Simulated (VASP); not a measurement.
Write the native input for VASP 6.6.1 that does the following.

* Task: band structure
* Functional: PBE
* Potentials or basis: VASP PAW PBE potentials, release 64 (Lu, Sb)
* Cutoff: 600 eV
* k mesh: 9 × 9 × 3
* Occupations: fermi-dirac, width 0.05 eV
* Spin: no spin polarisation
* Further INCAR settings: ALGO = Fast; EDIFF = 1e-07; NBANDS = 24

LuSb2:

```
CELL_PARAMETERS angstrom
1.64289 -3.15505 0.00000
1.64289 3.15505 0.00000
0.00000 0.00000 8.62878
ATOMIC_POSITIONS crystal
Lu 0.00000 0.00000 0.00000
Sb 0.00000 0.50000 0.28857
Sb 0.50000 0.00000 0.71143
```

The cell comes from a database or a generator and needn't be the stable form of this composition.

One way to write it, as run:

POSCAR

```
LuSb2
1.0
    1.6428930000     -3.1550470000      0.0000000000
    1.6428930000      3.1550470000      0.0000000000
    0.0000000000      0.0000000000      8.6287830000
Lu Sb
1 2
Direct
    0.0000000000      0.0000000000      0.0000000000
    0.0000000000      0.5000000000      0.2885730000
    0.5000000000      0.0000000000      0.7114270000
```

INCAR.step1

```
PREC = Accurate
ENCUT = 600
EDIFF = 1E-7
ISMEAR = -1
SIGMA = 0.05
LREAL = False
LASPH = True
NELM = 60
ALGO = Fast
ISIF = 2
LWAVE = False
LCHARG = True
GGA = PE
NBANDS = 24
```

KPOINTS.step1

```
regular mesh
0
Gamma
  9 9 3
```

INCAR.step2

```
PREC = Accurate
ENCUT = 600
EDIFF = 1E-7
ISMEAR = 0
SIGMA = 0.05
LREAL = False
LASPH = True
NELM = 60
ALGO = Fast
ISIF = 2
LWAVE = False
LCHARG = False
GGA = PE
NBANDS = 24
ICHARG = 11
```

KPOINTS.step2

```
path GXSRAZGYX1A1TY,ZT
15
line-mode
reciprocal
 0.0000000000  0.0000000000  0.0000000000  G
 0.3177870759  0.3177870759  0.0000000000  X

 0.3177870759  0.3177870759  0.0000000000  X
 0.0000000000  0.5000000000  0.0000000000  S

 0.0000000000  0.5000000000  0.0000000000  S
 0.0000000000  0.5000000000  0.5000000000  R

 0.0000000000  0.5000000000  0.5000000000  R
 0.3177870759  0.3177870759  0.5000000000  A

 0.3177870759  0.3177870759  0.5000000000  A
 0.0000000000  0.0000000000  0.5000000000  Z

 0.0000000000  0.0000000000  0.5000000000  Z
 0.0000000000  0.0000000000  0.0000000000  G

 0.0000000000  0.0000000000  0.0000000000  G
-0.5000000000  0.5000000000  0.0000000000  Y

-0.5000000000  0.5000000000  0.0000000000  Y
-0.3177870759  0.6822129241  0.0000000000  X1

-0.3177870759  0.6822129241  0.0000000000  X1
-0.3177870759  0.6822129241  0.5000000000  A1

-0.3177870759  0.6822129241  0.5000000000  A1
-0.5000000000  0.5000000000  0.5000000000  T

-0.5000000000  0.5000000000  0.5000000000  T
-0.5000000000  0.5000000000  0.0000000000  Y

 0.0000000000  0.0000000000  0.5000000000  Z
-0.5000000000  0.5000000000  0.5000000000  T
```

Potentials or basis: VASP PAW PBE potentials, release 64 (Lu, Sb).

The run is started by

```console
$ cat potpaw_PBE.64/Lu/POTCAR potpaw_PBE.64/Sb/POTCAR > POTCAR
$ cp INCAR.step1 INCAR
$ cp KPOINTS.step1 KPOINTS
$ mpirun -np 1 vasp_std > vasp.out
$ cp INCAR.step2 INCAR
$ cp KPOINTS.step2 KPOINTS
$ mpirun -np 1 vasp_std > vasp.out
```

Results of the run:

```json
{
 "Band gap along the path": "none (metal or under the smearing width)"
}
```

Caveat: the log is that of the step along the path at fixed density, whose energy, stress, charges and moments have no meaning; spin-orbit coupling is left out, which moves the levels of the heavy elements.

It took 8.2 min on 1 thread of Intel(R) Xeon(R) 6975P-C (Granite Rapids) (shared host), peak memory 0.59 GiB.
